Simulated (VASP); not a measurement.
# A VASP study of MnO (Manganosite) (PBE + D3(BJ) + U): structure first, properties next, part 5 of 9

Aim: relax MnO (Manganosite), then compute properties on the relaxed cell. The start is a cell from a database of measured crystal structures.

VASP 6.6.1, plane waves and PAW; the level of theory is named at each step.

Still holding for the runs below: The magnetic order is the lowest of the few collinear ones that converged above; longer or canted patterns were not tried. The cell is doubled for it, so bands and modes from the zone boundary of the chemical cell fold onto Γ and the labels are those of the larger cell.

So far, gap on the k-mesh (eV): step 2 (magnetic order: ferromagnetic) 0.0660; step 3 (magnetic order: antiferromagnetic, q = (0, 0, 1/2)) 1.62; step 6 (full relaxation (PBE + D3(BJ) + U)) 1.60. The relaxed cell has a = 3.176, c = 7.593 Å (conventional setting).

## 7. Density, ELF and potential (PBE + D3(BJ) + U)

Level of this step: PBE with D3(BJ), DFT+U (Mn d 3 eV), spin-polarised from an antiferromagnetic start; plane waves and PAW (Mn_pv, O) (VASP).

The relaxed cell gets a fresh self-consistent run, on a basis set for its own volume, to fix the density and to check the remaining stress.

INCAR reads:

```
SYSTEM = MnO
PREC = Accurate
ENCUT = 520
EDIFF = 1E-06
NELM = 100
ISMEAR = 0
SIGMA = 0.05
LREAL = .FALSE.
ALGO = Normal
GGA = PE
IVDW = 12
NBANDS = 27
ISPIN = 2
MAGMOM = 4.53 -4.53 0 0
LDAU = .TRUE.
LDAUTYPE = 2
LDAUL = 2 -1
LDAUU = 3 0
LDAUJ = 0 0
LDAUPRINT = 1
LASPH = .TRUE.
LMAXMIX = 4
LORBIT = 11
LWAVE = .FALSE.
LCHARG = .TRUE.
ISIF = 2
LELF = .TRUE.
LVHAR = .TRUE.
```

POSCAR reads:

```
MnO
1.0
    0.0000000000      2.2458326398      2.2458326398
    2.2458326398      0.0000000000      2.2458326398
    4.4195951179      4.4195951179      0.0720701617
Mn O
2 2
Direct
    0.0000000000      0.0000000000      0.0000000000
    0.0000000000      0.0000000000      0.5000000000
    0.5000000000      0.5000000000      0.2500000000
    0.5000000000      0.5000000000      0.7500000000
```

KPOINTS reads:

```
Automatic mesh
0
Gamma
9 9 9
0 0 0
```

PAW data sets: Mn_pv and O (PBE family, release 64).

Command:

```
$ mpirun -np 4 vasp_std
```

The log of the run:

```text
[banner, memory and clock lines left out]
running    4 mpi-ranks, on    1 nodes
 distrk:  each k-point on    4 cores,    1 groups
 distr:  one band on    1 cores,    4 groups

 POSCAR found type information on POSCAR MnO
 POSCAR found :  2 types and       4 ions
 LDA part: xc-table for (Slater+PW92), standard interpolation
|                                                                             |
|           W    W    AA    RRRRR   N    N  II  N    N   GGGG   !!!           |
|           W    W   A  A   R    R  NN   N  II  NN   N  G    G  !!!           |
|           W    W  A    A  R    R  N N  N  II  N N  N  G       !!!           |
|           W WW W  AAAAAA  RRRRR   N  N N  II  N  N N  G  GGG   !            |
|           WW  WW  A    A  R   R   N   NN  II  N   NN  G    G                |
|           W    W  A    A  R    R  N    N  II  N    N   GGGG   !!!           |
|                                                                             |
|     The number of bands has been changed from the values supplied in        |
|     The orbitals not found in the WAVECAR file will be initialized with     |
|     random numbers, which is usually adequate. For correlated               |
|     calculations, however, you should redo the groundstate calculation.     |
|     I found NBANDS = 27. Now, NBANDS = 28.                                  |
|                                                                             |

 POSCAR, INCAR and KPOINTS ok, starting setup
 FFT: planning ... GRIDC
 FFT: planning ... GRID_SOFT
 FFT: planning ... GRID
 WAVECAR not read
 entering main loop
       N       E                     dE             d eps       ncg     rms          rms(c)
DAV:   1     0.453313467175E+03    0.45331E+03   -0.21651E+04  9736   0.167E+03
DAV:   2     0.473535881627E+01   -0.44858E+03   -0.42571E+03  9744   0.479E+02
DAV:   3    -0.332453425732E+02   -0.37981E+02   -0.37334E+02 10412   0.147E+02
DAV:   4    -0.340045371266E+02   -0.75919E+00   -0.75686E+00 10424   0.219E+01
DAV:   5    -0.340126447551E+02   -0.81076E-02   -0.81067E-02 10228   0.245E+00    0.196E+01
DAV:   6    -0.309200379944E+02    0.30926E+01   -0.23891E+01 11288   0.472E+01    0.181E+01
DAV:   7    -0.314756194941E+02   -0.55558E+00   -0.24692E+00  9544   0.202E+01    0.111E+01
DAV:   8    -0.314648658034E+02    0.10754E-01   -0.62193E-01 10404   0.554E+00    0.739E+00
DAV:   9    -0.314980018148E+02   -0.33136E-01   -0.63061E-02 10180   0.265E+00    0.111E+00
DAV:  10    -0.314957072708E+02    0.22945E-02   -0.16648E-02 10480   0.101E+00    0.242E-01
DAV:  11    -0.314958134498E+02   -0.10618E-03   -0.18606E-03 10152   0.338E-01    0.117E-01
DAV:  12    -0.314958345019E+02   -0.21052E-04   -0.40469E-05 10556   0.662E-02    0.389E-02
DAV:  13    -0.314958308632E+02    0.36387E-05   -0.25192E-05  9792   0.460E-02    0.307E-02
DAV:  14    -0.314958593381E+02   -0.28475E-04   -0.38433E-06 10004   0.277E-02    0.623E-03
DAV:  15    -0.314958595346E+02   -0.19657E-06   -0.15914E-06  8232   0.954E-03
   1 F= -.32721201E+02 E0= -.32721201E+02  d E =-.176296E-10  mag=     0.0000
```

Elapsed: 82 s, on 4 MPI ranks of Intel Xeon Platinum 8375C at 2.90GHz (Ice Lake), shared host; peak memory 0.67 GiB; 4.8 min of CPU time.

OUTCAR, selected parts (step 7):

```text
   k-points           NKPTS =     85   k-points in BZ     NKDIM =     85   number of bands    NBANDS=     28

   ENCUT  =  520.0 eV  38.22 Ry    6.18 a.u.   5.91  5.91 11.62*2*pi/ulx,y,z

   NELECT =      38.0000    total number of electrons

atom =   1  type =  1  l = 2

 onsite density matrix

spin component  1

  0.9321  0.0002 -0.0003  0.0002  0.0000
  0.0002  0.9321 -0.0001 -0.0002  0.0002
 -0.0003 -0.0001  0.9715 -0.0001  0.0000
  0.0002 -0.0002 -0.0001  0.9321 -0.0002
  0.0000  0.0002  0.0000 -0.0002  0.9715

spin component  2

 occupancies and eigenvectors

  o =  0.0223  v =  0.0000  0.0000  0.0000  0.0000  0.0000  0.5774 -0.5774  0.0000 -0.5774 -0.0000      0.0000  0.0000  0.0000  0.0000  0.0000  0.0000  0.0000  0.0000  0.0000  0.0000
  o =  0.0229  v =  0.0000  0.0000  0.0000  0.0000  0.0000  0.0616  0.7353 -0.0031 -0.6737  0.0410      0.0000  0.0000  0.0000  0.0000  0.0000  0.0000  0.0000  0.0000  0.0000  0.0000
  o =  0.0229  v =  0.0000  0.0000  0.0000  0.0000  0.0000 -0.8135 -0.3534  0.0410 -0.4601  0.0031      0.0000  0.0000  0.0000  0.0000  0.0000  0.0000  0.0000  0.0000  0.0000  0.0000
  o =  0.0872  v =  0.0000  0.0000  0.0000  0.0000  0.0000 -0.0336 -0.0170 -0.9991 -0.0166  0.0077      0.0000  0.0000  0.0000  0.0000  0.0000  0.0000  0.0000  0.0000  0.0000  0.0000
  o =  0.0872  v =  0.0000  0.0000  0.0000  0.0000  0.0000  0.0003 -0.0289  0.0077  0.0292  0.9991      0.0000  0.0000  0.0000  0.0000  0.0000  0.0000  0.0000  0.0000  0.0000  0.0000
  o =  0.9318  v = -0.5774  0.5774 -0.0000  0.5774  0.0000  0.0000  0.0000  0.0000  0.0000  0.0000      0.0000  0.0000  0.0000  0.0000  0.0000  0.0000  0.0000  0.0000  0.0000  0.0000
  o =  0.9323  v = -0.7012  0.0117 -0.0071 -0.7129 -0.0042  0.0000  0.0000  0.0000  0.0000  0.0000      0.0000  0.0000  0.0000  0.0000  0.0000  0.0000  0.0000  0.0000  0.0000  0.0000
  o =  0.9323  v =  0.4183  0.8164  0.0042 -0.3981 -0.0071  0.0000  0.0000  0.0000  0.0000  0.0000      0.0000  0.0000  0.0000  0.0000  0.0000  0.0000  0.0000  0.0000  0.0000  0.0000
  o =  0.9715  v =  0.0000  0.0059  0.0000 -0.0059  1.0000  0.0000  0.0000  0.0000  0.0000  0.0000      0.0000  0.0000  0.0000  0.0000  0.0000  0.0000  0.0000  0.0000  0.0000  0.0000
  o =  0.9715  v = -0.0068 -0.0034  1.0000 -0.0034 -0.0000  0.0000  0.0000  0.0000  0.0000  0.0000      0.0000  0.0000  0.0000  0.0000  0.0000  0.0000  0.0000  0.0000  0.0000  0.0000

atom =   2  type =  1  l = 2

 onsite density matrix

spin component  1

spin component  2

  0.9321  0.0002 -0.0003  0.0002 -0.0000
  0.0002  0.9321 -0.0001 -0.0002  0.0002
 -0.0003 -0.0001  0.9715 -0.0001  0.0000
  0.0002 -0.0002 -0.0001  0.9321 -0.0002
 -0.0000  0.0002  0.0000 -0.0002  0.9715

 occupancies and eigenvectors

  o =  0.0223  v =  0.5774 -0.5774  0.0000 -0.5774 -0.0000  0.0000  0.0000  0.0000  0.0000  0.0000      0.0000  0.0000  0.0000  0.0000  0.0000  0.0000  0.0000  0.0000  0.0000  0.0000
  o =  0.0229  v =  0.0484  0.7294 -0.0024 -0.6811  0.0411  0.0000  0.0000  0.0000  0.0000  0.0000      0.0000  0.0000  0.0000  0.0000  0.0000  0.0000  0.0000  0.0000  0.0000  0.0000
  o =  0.0229  v = -0.8144 -0.3653  0.0411 -0.4491  0.0024  0.0000  0.0000  0.0000  0.0000  0.0000      0.0000  0.0000  0.0000  0.0000  0.0000  0.0000  0.0000  0.0000  0.0000  0.0000
  o =  0.0872  v =  0.0008  0.0295  0.0248 -0.0287 -0.9988  0.0000  0.0000  0.0000  0.0000  0.0000      0.0000  0.0000  0.0000  0.0000  0.0000  0.0000  0.0000  0.0000  0.0000  0.0000
  o =  0.0872  v = -0.0336 -0.0161 -0.9988 -0.0175 -0.0248  0.0000  0.0000  0.0000  0.0000  0.0000      0.0000  0.0000  0.0000  0.0000  0.0000  0.0000  0.0000  0.0000  0.0000  0.0000
  o =  0.9318  v =  0.0000  0.0000  0.0000  0.0000  0.0000 -0.5774  0.5774 -0.0000  0.5774  0.0000      0.0000  0.0000  0.0000  0.0000  0.0000  0.0000  0.0000  0.0000  0.0000  0.0000
  o =  0.9323  v =  0.0000  0.0000  0.0000  0.0000  0.0000  0.7574  0.1146  0.0077  0.6428  0.0031      0.0000  0.0000  0.0000  0.0000  0.0000  0.0000  0.0000  0.0000  0.0000  0.0000
  o =  0.9323  v =  0.0000  0.0000  0.0000  0.0000  0.0000 -0.3049 -0.8084 -0.0031  0.5034  0.0077      0.0000  0.0000  0.0000  0.0000  0.0000  0.0000  0.0000  0.0000  0.0000  0.0000
  o =  0.9715  v =  0.0000  0.0000  0.0000  0.0000  0.0000  0.0000  0.0059 -0.0000 -0.0059  1.0000      0.0000  0.0000  0.0000  0.0000  0.0000  0.0000  0.0000  0.0000  0.0000  0.0000
  o =  0.9715  v =  0.0000  0.0000  0.0000  0.0000  0.0000 -0.0068 -0.0034  1.0000 -0.0034  0.0000      0.0000  0.0000  0.0000  0.0000  0.0000  0.0000  0.0000  0.0000  0.0000  0.0000

 E-fermi :   6.2347

 spin component 1
 k-point     1 :       0.0000    0.0000    0.0000
  band No.  band energies     occupation
    ...
     15       4.0992      1.00000
     16       4.0992      1.00000
     17       4.2421      1.00000
     18       5.4353      1.00000
     19       5.4353      1.00000
     20       7.6305      0.00000
     21      10.2431      0.00000
     22      10.2620      0.00000
     23      10.2620      0.00000
     24      11.3628      0.00000
    ...

 k-point     2 :       0.1111    0.0000    0.0000
  band No.  band energies     occupation
    ...
     15       3.7693      1.00000
     16       4.0989      1.00000
     17       4.1751      1.00000
     18       5.6080      1.00000
     19       5.6132      1.00000
     20       8.3993      0.00000
     21       9.9965      0.00000
     22      10.3004      0.00000
     23      10.3590      0.00000
     24      11.0756      0.00000
    ...

 Edisp (eV)   -1.22534

  Total       0.01431     0.01431     0.01431    -0.00552     0.00552     0.00552
  in kB       0.51855     0.51855     0.51855    -0.20008     0.20008     0.20008
  external pressure =        0.52 kB  Pullay stress =        0.00 kB

 POSITION                                       TOTAL-FORCE (eV/Angst)
 -----------------------------------------------------------------------------------
      0.00000      0.00000      0.00000        -0.000000     -0.000000     -0.000000
      2.20980      2.20980      0.03604        -0.000000     -0.000000     -0.000000
      2.22782      2.22782      2.26385         0.000000      0.000000      0.000000
      4.43761      4.43761      2.29989         0.000000      0.000000     -0.000000
 -----------------------------------------------------------------------------------
    total drift:                                0.000000     -0.000000     -0.000000

  FREE ENERGIE OF THE ION-ELECTRON SYSTEM (eV)
  ---------------------------------------------------
  free  energy   TOTEN  =       -32.7212014010 eV

  energy  without entropy=      -32.7212014010  energy(sigma->0) =      -32.72120140

 magnetization (x)
# of ion       s       p       d       tot
------------------------------------------
    1        0.020   0.020   4.488   4.528
    2       -0.020  -0.020  -4.488  -4.528
    3        0.000   0.000   0.000   0.000
    4        0.000   0.000   0.000   0.000
--------------------------------------------------
tot          0.000   0.000   0.000   0.000

[... 3 parts as in an earlier step ...]

[... 13 further parts left out ...]
```

With spin, VASP writes an ELF for each channel.

Numbers from this step:

```yaml
scf_cycles: 15
bands: 28
fermi_energy: 6.235 eV
pressure: 0.05186 GPa
gap_on_the_k_mesh: 1.596 eV
```

Spin moment in the PAW sphere by atom:

| atom | spin moment in the PAW sphere (μB) |
| --- | --- |
| Mn1 | 4.53 |
| Mn2 | -4.53 |
| O3 | 0.00 |
| O4 | 0.00 |

Valence electrons inside each PAW sphere by angular momentum. Sphere charges, by row:

| atom | s (e) | p (e) | d (e) | tot (e) |
| --- | --- | --- | --- | --- |
| Mn1 | 0.203 | 6.178 | 4.962 | 11.34 |
| Mn2 | 0.203 | 6.178 | 4.962 | 11.34 |
| O3 | 1.556 | 3.441 | 0 | 4.998 |
| O4 | 1.556 | 3.441 | 0 | 4.998 |

Spin density in the ac plane at fractional y = 0.000, with atoms of Mn within 0.2 Å of it.

Ten even steps from '_' (-7.3 e/Å³) to '@' (7.3 e/Å³), each cell a mean:
```
%%@@##**++++++++++++++++++++**##
**####**++++++++++++++++++++++++
++++++++++++++++++++++++++++++++
++++++++++++++++++++====++++++++
++++++++++++++++++++========++++
++++++++++++++++++==============
======++++++++++================
==========++++==================
================================
--========================------
..::--====================--::..
____::====================--::__
..__::--====================--::
--::::--========================
================================
====================++++========
====================++++++++====
==================++++++++++++++
++++++==========++++++++++++++++
++++++++++====++++++++++++++++++
++++++++++++++++++++++++++++++++
**++++++++++++++++++++++++******
%%##**++++++++++++++++++++**##%%
@@@@##++++++++++++++++++++**##@@
```
Columns run along a (3.2 Å), rows up along c (6.3 Å). Atoms in or near the plane, at fractional coordinates: Mn at (0.00, 0.00), Mn at (0.00, 0.50).

Valence density in the ac plane at fractional y = 0.000, with atoms of Mn within 0.2 Å of it. It is the smooth field of the valence electrons, not physical close to the nuclei.

Ten even steps from '_' (0 e/Å³) to '@' (17 e/Å³), each cell a mean:
```
%%%%**--____________________::++
==++==::..____________________::
__......________________________
________________________________
________________________________
________________________________
________________________________
________________________________
____________________________..__
--..____________________..::====
##==::__________________..--**##
@@%%++..__________________::++%%
%%%%**--____________________::++
==++==::..____________________::
__......________________________
________________________________
________________________________
________________________________
________________________________
________________________________
____________________________..__
--..____________________..::====
##==::__________________..--**##
@@%%++..__________________::++%%
```
Columns run along a (3.2 Å), rows up along c (6.3 Å). Atoms in or near the plane, at fractional coordinates: Mn at (0.00, 0.00), Mn at (0.00, 0.50).

Electrostatic potential energy in the ac plane at fractional y = 0.000, with atoms of Mn within 0.2 Å of it. With pseudopotentials it is smooth inside the atoms' cores, unlike the true potential.

Values in eV, 24 rows by 16 columns, each cell a mean:
```
-49 -49 -48 -41 -30 -15  -3   0   1   2   0  -2 -11 -26 -38 -47
-42 -45 -44 -39 -30 -18  -5  -1   1   2   2   0  -2 -12 -25 -35
-28 -33 -34 -32 -26 -16  -5  -1   1   2   2   2   0  -2  -8 -19
 -7 -12 -16 -16 -13  -7  -2  -1   1   2   2   2   2   1   0  -2
  0  -2  -3  -4  -3  -2  -1   0   1   2   2   2   2   2   1   0
  1   1   0   0   0   0   1   1   1   1   1   1   1   1   1   1
  0   1   1   2   2   2   2   2   1   0  -1  -1  -2  -2  -2  -1
 -5  -1   0   1   2   2   2   2   1   0  -2  -5 -10 -13 -12  -9
-21 -12  -4   0   1   2   2   2   1  -1  -4 -13 -22 -27 -29 -27
-40 -32 -22  -8  -2   1   2   2   1  -1  -5 -18 -30 -38 -43 -43
-48 -45 -36 -24  -9  -1   1   2   1   0  -3 -16 -30 -41 -48 -49
-49 -49 -45 -35 -21  -6   0   1   2   0  -1  -9 -25 -37 -47 -49
-49 -49 -48 -41 -30 -15  -3   0   1   2   0  -2 -11 -26 -38 -47
-42 -45 -44 -39 -30 -18  -5  -1   1   2   2   0  -2 -12 -25 -35
-28 -33 -34 -32 -26 -16  -5  -1   1   2   2   2   0  -2  -8 -19
 -7 -12 -16 -16 -13  -7  -2  -1   1   2   2   2   2   1   0  -2
  0  -2  -3  -4  -3  -2  -1   0   1   2   2   2   2   2   1   0
  1   1   0   0   0   0   1   1   1   1   1   1   1   1   1   1
  0   1   1   2   2   2   2   2   1   0  -1  -1  -2  -2  -2  -1
 -5  -1   0   1   2   2   2   2   1   0  -2  -5 -10 -13 -12  -9
-21 -12  -4   0   1   2   2   2   1  -1  -4 -13 -22 -27 -29 -27
-40 -32 -22  -8  -2   1   2   2   1  -1  -5 -18 -30 -38 -43 -43
-48 -45 -36 -24  -9  -1   1   2   1   0  -3 -16 -30 -41 -48 -49
-49 -49 -45 -35 -21  -6   0   1   2   0  -1  -9 -25 -37 -47 -49
```
Columns run along a (3.2 Å; values clipped at the 3rd and 97th percentile), rows up along c (6.3 Å). Atoms in or near the plane, at fractional coordinates: Mn at (0.00, 0.00), Mn at (0.00, 0.50).

In this run the pressure is 0.05 GPa, small enough to go on.

[end of part 5 of 9]

[Lines on the potential files, build, host, timing and source positions are cut from VASP's logs without a mark.]

[Logs are printed without paths, hosts, clocks, repeated set-up lines and the standing remarks that a program may print on its own settings, such as how far it seeks lower states.]

[Hosts, paths, dates, database ids (printed as entryN), source tags and the programs' standing remarks are cut or masked in the printed files.]

[A measured line is paired with the nearest computed mode of its activity, which favours agreement.]

[In band tables of VASP the shares of atoms and orbitals are scaled to a sum of 1 inside the atoms' spheres.]
